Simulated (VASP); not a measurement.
# A VASP study of VCrO4 (optB86b-vdW + U): structure first, properties next, part 2 of 8

How well does optB86b-vdW + U reproduce what experiment finds for VCrO4? The cell is relaxed first, and properties follow on it. The start is a cell from a database of measured crystal structures.

VASP 6.6.1; optB86b-vdW, DFT+U (Cr d 4 eV, V d 5 eV), spin-polarised from a ferromagnetic start; plane waves and PAW (V_sv, Cr_pv, O).

So far: Set-up; Full relaxation (optB86b-vdW + U).

**2. Full relaxation (optB86b-vdW + U) (continued)**

From OUTCAR (step 2):

```text
ion  position               nearest neighbor table
   1  0.645  0.355  0.250-   5 1.63   8 1.63   9 1.71  12 1.71
   2  0.355  0.645  0.750-   6 1.63   7 1.63  10 1.71  11 1.71
   3  0.000  0.000  0.000-   5 1.98   7 1.98   9 2.05  10 2.05  11 2.05  12 2.05   4 2.99   4 2.99

  LATTYP: Found a base centered orthorhombic cell.
 ALAT       =     5.5680000000
 B/A-ratio  =     1.4741379310
 C/A-ratio  =     1.0734554598

 Subroutine GETGRP returns: Found  8 space group operations
 (whereof  4 operations were pure point group operations)

The static configuration has the point symmetry C_2h.
 The point group associated with its full space group is D_2h.

 Found     21 irreducible k-points:

   k-points           NKPTS =     21   k-points in BZ     NKDIM =     21   number of bands    NBANDS=     73

   dimension x,y,z NGX =    40 NGY =   40 NGZ =   48
   dimension x,y,z NGXF=    80 NGYF=   80 NGZF=   96

   ENCUT  =  520.0 eV  38.22 Ry    6.18 a.u.   9.22  9.22 11.11*2*pi/ulx,y,z

   NELECT =      98.0000    total number of electrons

 k-points in reciprocal lattice and weights: Automatic mesh
   0.00000000  0.00000000  0.00000000       0.016
   0.25000000  0.00000000  0.00000000       0.062
   0.50000000  0.00000000  0.00000000       0.031
   0.25000000  0.25000000  0.00000000       0.031
   0.50000000  0.25000000  0.00000000       0.062
  -0.25000000  0.25000000  0.00000000       0.031
   0.50000000  0.50000000  0.00000000       0.016
   0.00000000  0.00000000  0.25000000       0.031
   0.25000000  0.00000000  0.25000000       0.125
[...]
-0.25000000  0.25000000  0.50000000       0.031
   0.50000000  0.50000000  0.50000000       0.016

atom =   1  type =  1  l = 2

 onsite density matrix

spin component  1

  0.3266 -0.0000 -0.0000  0.0000 -0.0000
 -0.0000  0.4517 -0.0000 -0.0000 -0.0000
 -0.0000 -0.0000  0.3032 -0.0000 -0.0731
  0.0000 -0.0000 -0.0000  0.2513  0.0000
 -0.0000 -0.0000 -0.0731  0.0000  0.2951

spin component  2

  0.3000 -0.0000 -0.0000  0.0000  0.0000
 -0.0000  0.4226 -0.0000  0.0000 -0.0000
 -0.0000 -0.0000  0.3018 -0.0000 -0.0661
  0.0000  0.0000 -0.0000  0.2073 -0.0000
  0.0000 -0.0000 -0.0661 -0.0000  0.2470

 occupancies and eigenvectors

  o =  0.2028  v =  0.0000  0.0000  0.0000  0.0000  0.0000  0.0000 -0.0000  0.5553  0.0000  0.8316      0.0000  0.0000  0.0000  0.0000  0.0000  0.0000  0.0000  0.0000  0.0000  0.0000
  o =  0.2073  v =  0.0000  0.0000  0.0000  0.0000  0.0000  0.0000 -0.0000  0.0000 -1.0000  0.0000      0.0000  0.0000  0.0000  0.0000  0.0000  0.0000  0.0000  0.0000  0.0000  0.0000
  o =  0.2259  v =  0.0000 -0.0000  0.6874 -0.0000  0.7263  0.0000  0.0000  0.0000  0.0000  0.0000      0.0000  0.0000  0.0000  0.0000  0.0000  0.0000  0.0000  0.0000  0.0000  0.0000
  o =  0.2513  v =  0.0000 -0.0000 -0.0000  1.0000 -0.0000  0.0000  0.0000  0.0000  0.0000  0.0000      0.0000  0.0000  0.0000  0.0000  0.0000  0.0000  0.0000  0.0000  0.0000  0.0000
  o =  0.3000  v =  0.0000  0.0000  0.0000  0.0000  0.0000  1.0000  0.0000  0.0000  0.0000  0.0000      0.0000  0.0000  0.0000  0.0000  0.0000  0.0000  0.0000  0.0000  0.0000  0.0000
  o =  0.3266  v =  1.0000  0.0000  0.0000  0.0000  0.0000  0.0000  0.0000  0.0000  0.0000  0.0000      0.0000  0.0000  0.0000  0.0000  0.0000  0.0000  0.0000  0.0000  0.0000  0.0000
  o =  0.3459  v =  0.0000  0.0000  0.0000  0.0000  0.0000  0.0000  0.0000  0.8316  0.0000 -0.5553      0.0000  0.0000  0.0000  0.0000  0.0000  0.0000  0.0000  0.0000  0.0000  0.0000
  o =  0.3724  v =  0.0000 -0.0000 -0.7263 -0.0000  0.6874  0.0000  0.0000  0.0000  0.0000  0.0000      0.0000  0.0000  0.0000  0.0000  0.0000  0.0000  0.0000  0.0000  0.0000  0.0000
  o =  0.4226  v =  0.0000  0.0000  0.0000  0.0000  0.0000  0.0000 -1.0000 -0.0000  0.0000 -0.0000      0.0000  0.0000  0.0000  0.0000  0.0000  0.0000  0.0000  0.0000  0.0000  0.0000
  o =  0.4517  v =  0.0000 -1.0000 -0.0000  0.0000 -0.0000  0.0000  0.0000  0.0000  0.0000  0.0000      0.0000  0.0000  0.0000  0.0000  0.0000  0.0000  0.0000  0.0000  0.0000  0.0000

atom =   2  type =  1  l = 2

 onsite density matrix

spin component  1

spin component  2

  0.3000 -0.0000 -0.0000  0.0000  0.0000
 -0.0000  0.4226 -0.0000  0.0000  0.0000
 -0.0000 -0.0000  0.3018 -0.0000 -0.0661
  0.0000  0.0000 -0.0000  0.2073 -0.0000
  0.0000  0.0000 -0.0661 -0.0000  0.2470

 occupancies and eigenvectors

  o =  0.2028  v =  0.0000  0.0000  0.0000  0.0000  0.0000  0.0000  0.0000  0.5553  0.0000  0.8316      0.0000  0.0000  0.0000  0.0000  0.0000  0.0000  0.0000  0.0000  0.0000  0.0000
  o =  0.2073  v =  0.0000  0.0000  0.0000  0.0000  0.0000  0.0000 -0.0000  0.0000 -1.0000  0.0000      0.0000  0.0000  0.0000  0.0000  0.0000  0.0000  0.0000  0.0000  0.0000  0.0000
  o =  0.2259  v =  0.0000 -0.0000  0.6874 -0.0000  0.7263  0.0000  0.0000  0.0000  0.0000  0.0000      0.0000  0.0000  0.0000  0.0000  0.0000  0.0000  0.0000  0.0000  0.0000  0.0000
  o =  0.2513  v =  0.0000  0.0000  0.0000  1.0000 -0.0000  0.0000  0.0000  0.0000  0.0000  0.0000      0.0000  0.0000  0.0000  0.0000  0.0000  0.0000  0.0000  0.0000  0.0000  0.0000
  o =  0.3000  v =  0.0000  0.0000  0.0000  0.0000  0.0000  1.0000  0.0000  0.0000  0.0000  0.0000      0.0000  0.0000  0.0000  0.0000  0.0000  0.0000  0.0000  0.0000  0.0000  0.0000
  o =  0.3266  v =  1.0000  0.0000  0.0000  0.0000  0.0000  0.0000  0.0000  0.0000  0.0000  0.0000      0.0000  0.0000  0.0000  0.0000  0.0000  0.0000  0.0000  0.0000  0.0000  0.0000
  o =  0.3459  v =  0.0000  0.0000  0.0000  0.0000  0.0000  0.0000  0.0000  0.8316  0.0000 -0.5553      0.0000  0.0000  0.0000  0.0000  0.0000  0.0000  0.0000  0.0000  0.0000  0.0000
  o =  0.3724  v =  0.0000  0.0000 -0.7263  0.0000  0.6874  0.0000  0.0000  0.0000  0.0000  0.0000      0.0000  0.0000  0.0000  0.0000  0.0000  0.0000  0.0000  0.0000  0.0000  0.0000
  o =  0.4226  v =  0.0000  0.0000  0.0000  0.0000  0.0000  0.0000 -1.0000  0.0000  0.0000  0.0000      0.0000  0.0000  0.0000  0.0000  0.0000  0.0000  0.0000  0.0000  0.0000  0.0000
  o =  0.4517  v =  0.0000 -1.0000 -0.0000  0.0000  0.0000  0.0000  0.0000  0.0000  0.0000  0.0000      0.0000  0.0000  0.0000  0.0000  0.0000  0.0000  0.0000  0.0000  0.0000  0.0000

atom =   3  type =  2  l = 2

 onsite density matrix

spin component  1

  0.9313  0.0000  0.0000  0.0890  0.0000
  0.0000  0.9180  0.0678  0.0000  0.1126
  0.0000  0.0678  0.7736  0.0000 -0.2822
  0.0890  0.0000  0.0000  0.2925  0.0000
  0.0000  0.1126 -0.2822  0.0000  0.4944

spin component  2

  0.0486  0.0000  0.0000 -0.0206  0.0000
  0.0000  0.0561 -0.0201  0.0000 -0.0252
  0.0000 -0.0201  0.0857  0.0000  0.0711
 -0.0206  0.0000  0.0000  0.1909  0.0000
[...]
o =  0.1938  v =  0.0000  0.0000  0.0000  0.0000  0.0000 -0.1402  0.0000  0.0000 -0.9901  0.0000      0.0000  0.0000  0.0000  0.0000  0.0000  0.0000  0.0000  0.0000  0.0000  0.0000
  o =  0.2012  v =  0.0000  0.0000  0.0000  0.0000  0.0000  0.0000 -0.2163 -0.5389  0.0000 -0.8141      0.0000  0.0000  0.0000  0.0000  0.0000  0.0000  0.0000  0.0000  0.0000  0.0000
  o =  0.2803  v = -0.1355  0.0000  0.0000 -0.9908  0.0000  0.0000  0.0000  0.0000  0.0000  0.0000      0.0000  0.0000  0.0000  0.0000  0.0000  0.0000  0.0000  0.0000  0.0000  0.0000
  o =  0.2916  v =  0.0000 -0.2053 -0.5158  0.0000 -0.8317  0.0000  0.0000  0.0000  0.0000  0.0000      0.0000  0.0000  0.0000  0.0000  0.0000  0.0000  0.0000  0.0000  0.0000  0.0000
  o =  0.9434  v = -0.9908  0.0000  0.0000  0.1355  0.0000  0.0000  0.0000  0.0000  0.0000  0.0000      0.0000  0.0000  0.0000  0.0000  0.0000  0.0000  0.0000  0.0000  0.0000  0.0000
  o =  0.9448  v =  0.0000 -0.8981  0.4369  0.0000 -0.0493  0.0000  0.0000  0.0000  0.0000  0.0000      0.0000  0.0000  0.0000  0.0000  0.0000  0.0000  0.0000  0.0000  0.0000  0.0000
  o =  0.9496  v =  0.0000 -0.3888 -0.7369  0.0000  0.5530  0.0000  0.0000  0.0000  0.0000  0.0000      0.0000  0.0000  0.0000  0.0000  0.0000  0.0000  0.0000  0.0000  0.0000  0.0000

 average (electrostatic) potential at core
       1 -78.8106       2 -78.8106       3 -73.2525       4 -73.2525       5 -71.6773
       6 -71.6773       7 -71.6773       8 -71.6773       9 -71.6064      10 -71.6064
      11 -71.6064      12 -71.6064

 E-fermi :   2.8899

 spin component 1
 k-point     1 :       0.0000    0.0000    0.0000
  band No.  band energies     occupation
    ...
     48       1.4992      1.00000
     49       1.5178      1.00000
     50       1.6566      1.00000
     51       1.8458      1.00000
     52       2.4289      1.00000
     53       4.7955      0.00000
     54       5.2497      0.00000
     55       5.4662      0.00000
     56       5.6561      0.00000
     57       6.0963      0.00000
    ...

 k-point     2 :       0.2500    0.0000    0.0000
  band No.  band energies     occupation
    ...
     48       1.5405      1.00000
     49       1.7273      1.00000
     50       1.7537      1.00000
     51       2.1687      1.00000
     52       2.3438      1.00000
     53       4.8792      0.00000
     54       5.4303      0.00000
     55       5.6124      0.00000
     56       5.7461      0.00000
     57       5.8405      0.00000
    ...

 k-point     3 :       0.5000    0.0000    0.0000
  band No.  band energies     occupation
    ...
     48       1.5963      1.00000
     49       1.7407      1.00000
     50       1.7492      1.00000
     51       2.0498      1.00000
     52       2.6024      1.00000
     53       4.9485      0.00000
     54       5.5855      0.00000
     55       5.9066      0.00000
     56       5.9475      0.00000
     57       5.9795      0.00000
    ...

 k-point     4 :       0.2500    0.2500    0.0000
  band No.  band energies     occupation
    ...
     48       1.5911      1.00000
     49       1.5946      1.00000
     50       1.8983      1.00000
     51       2.0063      1.00000
     52       2.5927      1.00000
     53       4.9585      0.00000
     54       5.5149      0.00000
     55       5.7583      0.00000
     56       5.9816      0.00000
     57       6.0198      0.00000
    ...

 k-point     5 :       0.5000    0.2500    0.0000
  band No.  band energies     occupation
    ...
     48       1.5123      1.00000
     49       1.7588      1.00000
     50       1.9360      1.00000
     51       2.2887      1.00000
     52       2.4608      1.00000
     53       5.0945      0.00000
     54       5.4514      0.00000
     55       5.6230      0.00000
     56       5.7003      0.00000
     57       6.0055      0.00000
    ...

 k-point     6 :      -0.2500    0.2500    0.0000
  band No.  band energies     occupation
    ...
     48       1.6271      1.00000
     49       1.7969      1.00000
     50       1.9368      1.00000
     51       1.9984      1.00000
     52       2.5502      1.00000
     53       5.0322      0.00000
     54       5.1980      0.00000
     55       5.4602      0.00000
     56       5.8739      0.00000
     57       5.9634      0.00000
    ...

Total vdW correction in eV:     18.8362208

  Total       -0.0712582      0.0341229     -0.0054685      0.0000000     -0.0000000      0.0000000
  in kB       -0.7997795      0.3829852     -0.0613765      0.0000000     -0.0000000      0.0000000
  external PRESSURE =      -0.1593903 kB  Pullay stress =       0.0000000 kB

  energy-cutoff  :      520.00
  volume of cell :      142.75
      direct lattice vectors                 reciprocal lattice vectors
     2.823005534 -4.142735886 -0.000000000     0.177116195 -0.120693188  0.000000000
     2.823005534  4.142735886  0.000000000     0.177116195  0.120693188 -0.000000000
     0.000000000  0.000000000  6.103038644     0.000000000 -0.000000000  0.163852805

 POSITION                                       TOTAL-FORCE (eV/Angst)
 -----------------------------------------------------------------------------------
      2.82301     -1.17039      1.52576         0.000000      0.008879      0.000000
      2.82301      1.17039      4.57728         0.000000     -0.008879     -0.000000
      0.00000      0.00000      6.10304         0.000000      0.000000      0.000000
      0.00000      0.00000      3.05152        -0.000000      0.000000      0.000000
      2.82301     -2.16480      0.16472         0.000000     -0.002058      0.000126
      2.82301      2.16480      3.21624         0.000000      0.002058      0.000126
      2.82301      2.16480      5.93831         0.000000      0.002058     -0.000126
      2.82301     -2.16480      2.88680         0.000000     -0.002058     -0.000126
      4.32873     -0.15638      1.52576        -0.005175      0.007996      0.000000
      1.31728      0.15638      4.57728         0.005175     -0.007996     -0.000000
      4.32873      0.15638      4.57728        -0.005175     -0.007996     -0.000000
      1.31728     -0.15638      1.52576         0.005175      0.007996      0.000000
 -----------------------------------------------------------------------------------
    total drift:                               -0.000000     -0.000000     -0.000000

  FREE ENERGIE OF THE ION-ELECTRON SYSTEM (eV)
  ---------------------------------------------------
  free  energy   TOTEN  =       -63.8871308771 eV

  energy  without entropy=      -63.8871308771  energy(sigma->0) =      -63.88713088

Total vdW correction in eV:     18.8362388

 reached required accuracy - stopping structural energy minimisation

 total charge
# of ion       s       p       d       tot
------------------------------------------
    1        2.394   6.412   3.061  11.867
    2        2.394   6.412   3.061  11.867
    3        0.277   6.320   3.910  10.507
    4        0.277   6.320   3.910  10.507
    5        1.584   3.431   0.000   5.015
    6        1.584   3.431   0.000   5.015
    7        1.584   3.431   0.000   5.015
    8        1.584   3.431   0.000   5.015
    9        1.561   3.484   0.000   5.045
   10        1.561   3.484   0.000   5.045
   11        1.561   3.484   0.000   5.045
   12        1.561   3.484   0.000   5.045
--------------------------------------------------
tot         17.921  53.122  13.944  84.986

 magnetization (x)
# of ion       s       p       d       tot
------------------------------------------
    1        0.004   0.002   0.149   0.154
    2        0.004   0.002   0.149   0.154
    3        0.015   0.024   2.875   2.915
    4        0.015   0.024   2.875   2.915
    5       -0.002  -0.044   0.000  -0.046
    6       -0.002  -0.044   0.000  -0.046
    7       -0.002  -0.044   0.000  -0.046
    8       -0.002  -0.044   0.000  -0.046
    9       -0.003  -0.032   0.000  -0.035
   10       -0.003  -0.032   0.000  -0.035
   11       -0.003  -0.032   0.000  -0.035
   12       -0.003  -0.032   0.000  -0.035
--------------------------------------------------
tot          0.019  -0.253   6.048   5.815

[... 6 further parts left out ...]
```

The magnetic state follows from one typed start and may not be the lowest. The gap is read on the k-mesh alone, so it is an upper bound where the band edges lie off the mesh. The PAW data sets were made with PBE, which is usual practice but a small mismatch for other functionals. The run keeps the 8 symmetry operations of its start, so it cannot find a distortion of lower symmetry.

Step by step (22 of 37):

```tsv
step	energy less that of the first step (eV)	largest force (eV/Å)	pressure (GPa)	volume (Å³)
1	0.0000	3.7570	14.62	136.58
3	-0.9433	0.6831	-2.42	143.44
4	-0.9463	0.5877	-1.77	143.10
6	-0.9327	1.7817	1.83	141.44
8	-1.0026	0.2219	0.35	141.76
10	-1.0100	0.0652	0.55	142.01
11	-1.0123	0.0820	0.75	142.22
13	-1.0158	0.1054	-0.28	143.06
15	-1.0170	0.0729	-0.24	143.19
16	-1.0177	0.0351	-0.01	143.01
18	-1.0180	0.0352	-0.01	142.98
20	-1.0183	0.0161	-0.06	142.98
22	-1.0183	0.0458	-0.01	142.94
23	-1.0183	0.0364	0.02	142.95
25	-1.0183	0.0336	-0.05	142.95
27	-1.0184	0.0291	0.02	142.92
28	-1.0185	0.0204	0.08	142.85
30	-1.0185	0.0336	0.14	142.78
32	-1.0186	0.0263	0.03	142.79
34	-1.0187	0.0292	-0.06	142.80
35	-1.0187	0.0132	-0.02	142.77
37	-1.0187	0.0095	-0.02	142.75
```

```tsv
conventional cell, symmetrised	before	after	change
a (Å)	5.568	5.646	+1.4 %
b (Å)	8.208	8.285	+0.9 %
c (Å)	5.977	6.103	+2.1 %
volume (Å³/atom)	11.38	11.90	+4.5 %
```

The atoms that moved most (Å, as changes of fractional coordinates times the final cell):

```tsv
atom	dx	dy	dz	length
O12	-0.089	0.051	0.000	0.102
O10	-0.089	-0.051	0.000	0.102
O9	0.089	0.051	0.000	0.102
O11	0.089	-0.051	0.000	0.102
V1	0.000	0.031	0.000	0.031
V2	0.000	-0.031	0.000	0.031
O5	0.000	-0.019	0.006	0.020
O6	0.000	0.019	0.006	0.020
```

The relaxed structure:

```cif
data_structure
_symmetry_space_group_name_H-M 'P 1'
_symmetry_Int_Tables_number 1
_cell_length_a 5.0131
_cell_length_b 5.0131
_cell_length_c 6.1030
_cell_angle_alpha 90.000
_cell_angle_beta 90.000
_cell_angle_gamma 111.456
_cell_volume 142.75
loop_
_atom_site_label
_atom_site_type_symbol
_atom_site_fract_x
_atom_site_fract_y
_atom_site_fract_z
_atom_site_occupancy
V1 V 0.64126 0.35874 0.25000 1
V2 V 0.35874 0.64126 0.75000 1
Cr3 Cr 0.00000 0.00000 0.00000 1
Cr4 Cr 0.00000 0.00000 0.50000 1
O5 O 0.76128 0.23872 0.02699 1
O6 O 0.23872 0.76128 0.52699 1
O7 O 0.23872 0.76128 0.97301 1
O8 O 0.76128 0.23872 0.47301 1
O9 O 0.78556 0.74781 0.25000 1
O10 O 0.21444 0.25219 0.75000 1
O11 O 0.74781 0.78556 0.75000 1
O12 O 0.25219 0.21444 0.25000 1
```

A gap read on the k-mesh alone can miss the band edges.

Numbers from this step:

| Property | Result |
| --- | --- |
| electrons | 98 |
| bands | 73 |
| irreducible k-points | 21 |
| symmetry operations | 8 |
| free energy (TOTEN) | -63.8871 eV |
| Fermi energy | 2.890 eV |
| pressure | -0.01594 GPa |
| moment of the cell, from the last line of the log | 6 μB |
| metallic | no |
| valence top at k | 0.5, 0.5, 0 |
| conduction bottom at k | 0, 0, 0 |
| least direct gap at k | 0.5, 0, 0 |
| SCF cycles over all ionic steps | 261 |
| gap on the k-mesh | 2.121 eV |
| least direct gap on the k-mesh | 2.346 eV |

Spin moment in the PAW sphere by atom:

```tsv
atom	spin moment in the PAW sphere (μB)
V1	0.15
V2	0.15
Cr3	2.92
Cr4	2.92
O5	-0.05
O6	-0.05
O7	-0.05
O8	-0.05
O9	-0.04
O10	-0.04
O11	-0.04
O12	-0.04
```

It ends with a largest force of 0.010 eV/Å and a pressure of -0.02 GPa. The volume lies +4.5 % from that of the database's start.

Wall times in the study that this comes from, which may hold more runs than are used here (VASP, optB86b-vdW+U, spin-polarised, VCrO4, 12 atoms, cutoff 520 eV), all on 8 MPI ranks of AMD EPYC 7R43 (Zen 3), shared host:

| run | k-mesh | wall time |
| --- | --- | --- |
| cell relaxation | 4×4×4 | 90 min |
| cell relaxation | 4×4×3 | 2.3 min |
| SCF | 4×4×3 | 84 s |
| SCF and bands | 4×4×3 | 7.2 min |
| SCF and DOS | 6×6×5 | 5.7 min |
| finite displacements | 4×4×3 | 58 min |

(Continued in part 3 of 8.)

[Lines on the potential files, build, host, timing and source positions are cut from VASP's logs without a mark.]

[Logs are printed without paths, hosts, clocks, repeated set-up lines and the standing remarks that a program may print on its own settings, such as how far it seeks lower states.]

[Hosts, paths, dates, database ids (printed as entryN), source tags and the programs' standing remarks are cut or masked in the printed files.]

[A measured line is paired with the nearest computed mode of its activity, which favours agreement.]

[In band tables of VASP the shares of atoms and orbitals are scaled to a sum of 1 inside the atoms' spheres.]
